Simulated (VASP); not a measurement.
# ZnCd3S4 (P-43m) in VASP: single point with PBEsol

Aim: the single point of ZnCd3S4 with PBEsol.

All numbers are computed with VASP 6.6.1; they aren't measurements. Logs are shortened: lines on timing, memory, paths and dates and some standing lists are left out, and cuts for length are marked.

## Step 1: The cell of the first run

It takes space group P-43m (No. 215, cubic). The conventional cell has a = 5.760 Å, b = 5.760 Å, c = 5.760 Å, α = 90.00°, β = 90.00°, γ = 90.00°. Within 3.1 Å of Zn (site symmetry -43m) lie 4 S at 2.36 Å. Within 3.4 Å of Cd (site symmetry -42m) lie 4 S at 2.54 Å. Within 3.1 Å of S (site symmetry 3m) lie 1 Zn at 2.36 Å and 3 Cd at 2.54 Å.

## Step 2: Single point, PBEsol

INCAR reads:

```
PREC = Accurate ; ENCUT = 500
EDIFF = 1E-6 ; ISMEAR = 0
SIGMA = 0.1 ; LREAL = False
LASPH = True ; NELM = 120
ALGO = Normal ; ISIF = 2
LWAVE = False ; LCHARG = True
GGA = PS ; LELF = True
LVHAR = True ; NBANDS = 86
ISYM = 0 ; GGA_COMPAT = False
```

KPOINTS reads:

```
Automatic mesh
0
Gamma
  2 2 2
  0.5 0.5 0.5
```

POSCAR reads:

```
ZnCd3S4
1.0
   -5.7595462300      5.7595462300      0.0000000000
    0.0000000000      5.7595462300     -5.7595462300
   -5.7595462300      0.0000000000     -5.7595462300
Zn Cd S
2 6 8
Direct
    0.5000000000      0.5000000000      0.5000000000
    0.0000000000      0.0000000000      0.0000000000
    0.0000000000      0.5000000000      0.0000000000
    0.5000000000      0.0000000000      0.5000000000
    0.5000000000      0.0000000000      0.0000000000
    0.0000000000      0.5000000000      0.5000000000
    0.5000000000      0.5000000000      0.0000000000
    0.0000000000      0.0000000000      0.5000000000
    0.6181956850      0.1454129450      0.6181956850
    0.1181956850      0.6454129450      0.1181956850
    0.6181956850      0.6181956850      0.6181956850
    0.1181956850      0.1181956850      0.1181956850
    0.1454129450      0.6181956850      0.6181956850
    0.6454129450      0.1181956850      0.1181956850
    0.6181956850      0.6181956850      0.1454129450
    0.1181956850      0.1181956850      0.6454129450
```

Potentials or basis: VASP PAW PBE potentials, release 64 (Zn, Cd, S).

Started as:

```console
$ cat potpaw_PBE.64/Zn/POTCAR potpaw_PBE.64/Cd/POTCAR potpaw_PBE.64/S/POTCAR > POTCAR
$ mpirun -np 1 vasp_std > vasp.out
```

OUTCAR:

```text
PREC = Accurate
   ENCUT = 500
   EDIFF = 1E-6
   ISMEAR = 0
   LREAL = False
   LASPH = True
   NELM = 120
   ISIF = 2
   GGA = PS
   ISYM = 0

 ion  position               nearest neighbor table
   1  0.500  0.500  0.500-   9 2.36  13 2.36  15 2.36  11 2.36
   2  0.000  0.000  0.000-  10 2.36  14 2.36  16 2.36  12 2.36
   3  0.000  0.500  0.000-  12 2.54  13 2.54  15 2.54  10 2.54
   4  0.500  0.000  0.500-  11 2.54  14 2.54  16 2.54   9 2.54
   5  0.500  0.000  0.000-  12 2.54   9 2.54  15 2.54  14 2.54
   6  0.000  0.500  0.500-  11 2.54  10 2.54  16 2.54  13 2.54
[... 8 lines left out ...]
  15  0.618  0.618  0.145-   1 2.36   3 2.54   5 2.54   7 2.54
  16  0.118  0.118  0.645-   2 2.36   4 2.54   6 2.54   8 2.54

IMPORTANT INFORMATION: All symmetrisations will be switched off!
NOSYMM: (Re-)initialisation of all symmetry stuff for point group C_1.

----------------------------------------------------------------------------------------

                                     Primitive cell

  volume of cell :     382.1156

  direct lattice vectors                    reciprocal lattice vectors
    -5.759546230  5.759546230  0.000000000    -0.086812395  0.086812395  0.086812395
     0.000000000  5.759546230 -5.759546230     0.086812395  0.086812395 -0.086812395
    -5.759546230  0.000000000 -5.759546230    -0.086812395 -0.086812395 -0.086812395

  length of vectors
     8.145228392  8.145228392  8.145228392     0.150363478  0.150363478  0.150363478

  position of ions in fractional coordinates (direct lattice)
     0.500000000  0.500000000  0.500000000
     0.000000000  0.000000000  0.000000000
     0.000000000  0.500000000  0.000000000
     0.500000000  0.000000000  0.500000000
     0.500000000  0.000000000  0.000000000
     0.000000000  0.500000000  0.500000000
[... 8 lines left out ...]
     0.618195685  0.618195685  0.145412945
     0.118195685  0.118195685  0.645412945

  ion indices of the primitive-cell ions
   primitive index   ion index
                 1           1
                 2           2
                 3           3
                 4           4
                 5           5
                 6           6
[... 8 lines left out ...]
                15          15
                16          16

----------------------------------------------------------------------------------------

 KPOINTS: Automatic mesh

Automatic generation of k-mesh.
 Grid dimensions read from file:
 generate k-points for:    2    2    2

 Generating k-lattice:

  Cartesian coordinates                     Fractional coordinates (reciprocal lattice)
    -0.043406197  0.043406197  0.043406197     0.500000000  0.000000000  0.000000000
     0.043406197  0.043406197 -0.043406197     0.000000000  0.500000000  0.000000000
    -0.043406197 -0.043406197 -0.043406197     0.000000000  0.000000000  0.500000000

  Length of vectors
     0.075181739  0.075181739  0.075181739

  Shift w.r.t. Gamma in fractional coordinates (k-lattice)
     0.500000000  0.500000000  0.500000000

 Subroutine IBZKPT returns following result:
 ===========================================

 Found     16 irreducible k-points:

 Following reciprocal coordinates:
            Coordinates               Weight
  0.250000  0.250000  0.250000      2.000000
  0.250000  0.000000  0.000000      2.000000
  0.000000  0.000000 -0.250000      2.000000
  0.000000  0.250000  0.000000      2.000000
 -0.250000  0.250000  0.250000      2.000000
  0.250000 -0.250000  0.250000      2.000000
[... 8 lines left out ...]
  0.000000  0.250000  0.500000      2.000000
  0.500000  0.250000  0.000000      2.000000
   k-points           NKPTS =     16   k-points in BZ     NKDIM =     16   number of bands    NBANDS=     86
   number of dos      NEDOS =    301   number of ions     NIONS =     16
   total plane-waves  NPLWV = 216000
   dimension x,y,z NGX =    60 NGY =   60 NGZ =   60
   dimension x,y,z NGXF=   120 NGYF=  120 NGZF=  120
   ions per type =               2   6   8
   NGX,Y,Z   is equivalent  to a cutoff of  12.25, 12.25, 12.25 a.u.
   NGXF,Y,Z  is equivalent  to a cutoff of  24.49, 24.49, 24.49 a.u.
 SYSTEM =  unknown system
   PREC   = accura    normal or accurate (medium, high low for compatibility)
   ISTART =      0    job   : 0-new  1-cont  2-samecut
   ICHARG =      2    charge: 1-file 2-atom 10-const
   ISPIN  =      1    spin polarized calculation?
   LNONCOLLINEAR =      F non collinear calculations
   LSORBIT =      F    spin-orbit coupling
   LASPH  =      T    aspherical Exc in radial PAW
   ENCUT  =  500.0 eV  36.75 Ry    6.06 a.u.  14.85 14.85 14.85*2*pi/ulx,y,z
   NELM   =    120;   NELMIN=  2; NELMDL= -5     # of ELM steps
   EDIFF  = 0.1E-05   stopping-criterion for ELM
   LREAL  =      F    real-space projection
   EDIFFG = 0.1E-04   stopping-criterion for IOM
   NSW    =      0    number of steps for IOM
   IBRION =     -1    ionic relax: 0-MD 1-quasi-New 2-CG
   NFREE  =      0    steps in history (QN), initial steepest desc. (CG)
   ISIF   =      2    stress and relaxation
   ISYM   =      0    0-nonsym 1-usesym 2-fastsym
   POTIM  = 0.5000    time-step for ionic-motion
   TEBEG  =    0.0;   TEEND  =   0.0 temperature during run
   PSTRESS=    0.0 pullay stress
   NELECT =     144.0000    total number of electrons
   NUPDOWN=      -1.0000    fix difference up-down
   EMIN   =  10.00;   EMAX   =-10.00  energy-range for DOS
   EFERMI =   0.00;   METHOD = LEGACY
   ISMEAR =     0;   SIGMA  =   0.10  broadening in eV -4-tet -1-fermi 0-gaus
   EFERMI_NEDOS =   21; number of points for ismear=-14 and -15
   IALGO  =     38    algorithm
   IMIX   =      4    mixing-type and parameters
     AMIX     =   0.40;   BMIX     =  1.00
     AMIX_MAG =   1.60;   BMIX_MAG =  1.00
  volume/ion in A,a.u.               =      23.88       161.17
  Fermi-wavevector in a.u.,A,eV,Ry     =   1.182490  2.234582 19.024783  1.398282
  Thomas-Fermi vector in A             =   2.318743
   LORBIT       =      0    0 simple, 1 ext, 2 COOP (PROOUT), +10 PAW based schemes
   GGA     = PS    functional components
   LHFCALC =     F    Hartree Fock is set to
   AEXX    =    0.0000 exact exchange contribution
   IVDW    =     0    specifies the selected vdW correction
   LEPSILON=     F    determine dielectric tensor
   LRPA    =     F    only Hartree local field effects (RPA)
 non-spin polarized calculation
 Gauss-broadening in eV      SIGMA  =   0.10
  energy-cutoff  :      500.00
  volume of cell :      382.12
 maximum number of plane-waves:      9700
   NGX = 29   NGY = 29   NGZ = 29

 number of electron     144.0000074 magnetization

 Free energy of the ion-electron system (eV)
  ---------------------------------------------------
  ext. energy  EPLUGINS =         0.00000000
  ---------------------------------------------------
  free energy    TOTEN  =       -55.86195164 eV

  energy without entropy =      -55.86195164  energy(sigma->0) =      -55.86195164

 E-fermi :   1.5914     XC(G=0):  -9.4183

 val. band max:        1.1236561964   @ k =   0.0000   0.0000  -0.2500
 cond. band min:       3.2429032752   @ k =   0.0000   0.0000  -0.2500
 fundamental gap:      2.1192470788
 Fermi energy:         1.5913887474

 k-point     1 :       0.2500    0.2500    0.2500
  band No.  band energies     occupation
      1     -11.1380      2.00000
      2     -10.8013      2.00000
      3     -10.6375      2.00000
      4     -10.6006      2.00000
      5     -10.6006      2.00000
      6     -10.5142      2.00000
[... 76 lines left out ...]
     83       6.1152      0.00000
     84       7.2712      0.00000

 k-point     2 :       0.2500    0.0000    0.0000
  band No.  band energies     occupation
      1     -11.1380      2.00000
      2     -10.8013      2.00000
      3     -10.6375      2.00000
      4     -10.6006      2.00000
      5     -10.6006      2.00000
      6     -10.5142      2.00000
[... 1207 lines left out ...]
     83       6.7317      0.00000
     84       6.7448      0.00000

 k-point    16 :       0.5000    0.2500    0.0000
  band No.  band energies     occupation
      1     -10.9770      2.00000
      2     -10.8624      2.00000
      3     -10.6738      2.00000
      4     -10.6390      2.00000
      5     -10.6072      2.00000
      6     -10.5473      2.00000
[... 76 lines left out ...]
     83       6.7317      0.00000
     84       6.7448      0.00000
 [bands above 84 left out]

------------------------ aborting loop because EDIFF is reached ----------------------------------------

  FORCE on cell =-STRESS in cart. coord.  units (eV):
  Direction    XX          YY          ZZ          XY          YZ          ZX
  --------------------------------------------------------------------------------------
  -------------------------------------------------------------------------------------
  Total       -3.4374193     -3.4374218     -3.4374156     -0.0000808     -0.0000825      0.0000787
  in kB      -14.4127978    -14.4128082    -14.4127824     -0.0003389     -0.0003461      0.0003300
  external PRESSURE =     -14.4127961 kB  Pullay stress =       0.0000000 kB

 VOLUME and BASIS-vectors are now :
 -----------------------------------------------------------------------------
  energy-cutoff  :      500.00
  volume of cell :      382.12
      direct lattice vectors                 reciprocal lattice vectors
    -5.759546230  5.759546230  0.000000000    -0.086812395  0.086812395  0.086812395
     0.000000000  5.759546230 -5.759546230     0.086812395  0.086812395 -0.086812395
    -5.759546230  0.000000000 -5.759546230    -0.086812395 -0.086812395 -0.086812395

 POSITION                                       TOTAL-FORCE (eV/Angst)
 -----------------------------------------------------------------------------------
     -5.75955      5.75955     -5.75955         0.000001     -0.000000      0.000001
      0.00000      0.00000      0.00000         0.000001      0.000000      0.000001
      0.00000      2.87977     -2.87977        -0.000000      0.000000      0.000000
     -5.75955      2.87977     -2.87977         0.000000     -0.000001     -0.000002
     -2.87977      2.87977      0.00000         0.000001      0.000001     -0.000000
     -2.87977      2.87977     -5.75955        -0.000000      0.000001     -0.000001
[... 8 lines left out ...]
     -4.39804      7.12105     -4.39804         0.020077      0.020077      0.020076
     -4.39804      1.36151     -4.39804         0.020070      0.020069      0.020068
 -----------------------------------------------------------------------------------
    total drift:                               -0.000004      0.000000     -0.000003

  FREE ENERGIE OF THE ION-ELECTRON SYSTEM (eV)
  ---------------------------------------------------
  free  energy   TOTEN  =       -55.8619516383 eV

  energy  without entropy=      -55.8619516383  energy(sigma->0) =      -55.86195164
```

It took 28 min on 1 thread of Intel Xeon 8259CL, shared host; peak memory 0.75 GiB.

Results:

- Free energy: -55.8620 eV
- Pressure: -1.4 GPa
- Largest force: 0.035 eV/Å
- Band gap on the k mesh: 2.12 eV

Forces on the atoms (eV/Å):
```
Zn   0.000  0.000  0.000
Zn   0.000  0.000  0.000
Cd   0.000  0.000  0.000
Cd   0.000  0.000  0.000
Cd   0.000  0.000  0.000
Cd   0.000  0.000  0.000
Cd   0.000  0.000  0.000
Cd   0.000  0.000  0.000
S   -0.020 -0.020  0.020
S   -0.020 -0.020  0.020
S   -0.020  0.020 -0.020
S   -0.020  0.020 -0.020
S    0.020 -0.020 -0.020
S    0.020 -0.020 -0.020
S    0.020  0.020  0.020
S    0.020  0.020  0.020
```

Caveat: the PAW data sets were made with another functional, which shifts forces and pressure a little; a shifted mesh leaves out Γ, where band edges can lie. A k mesh can miss the band edges.
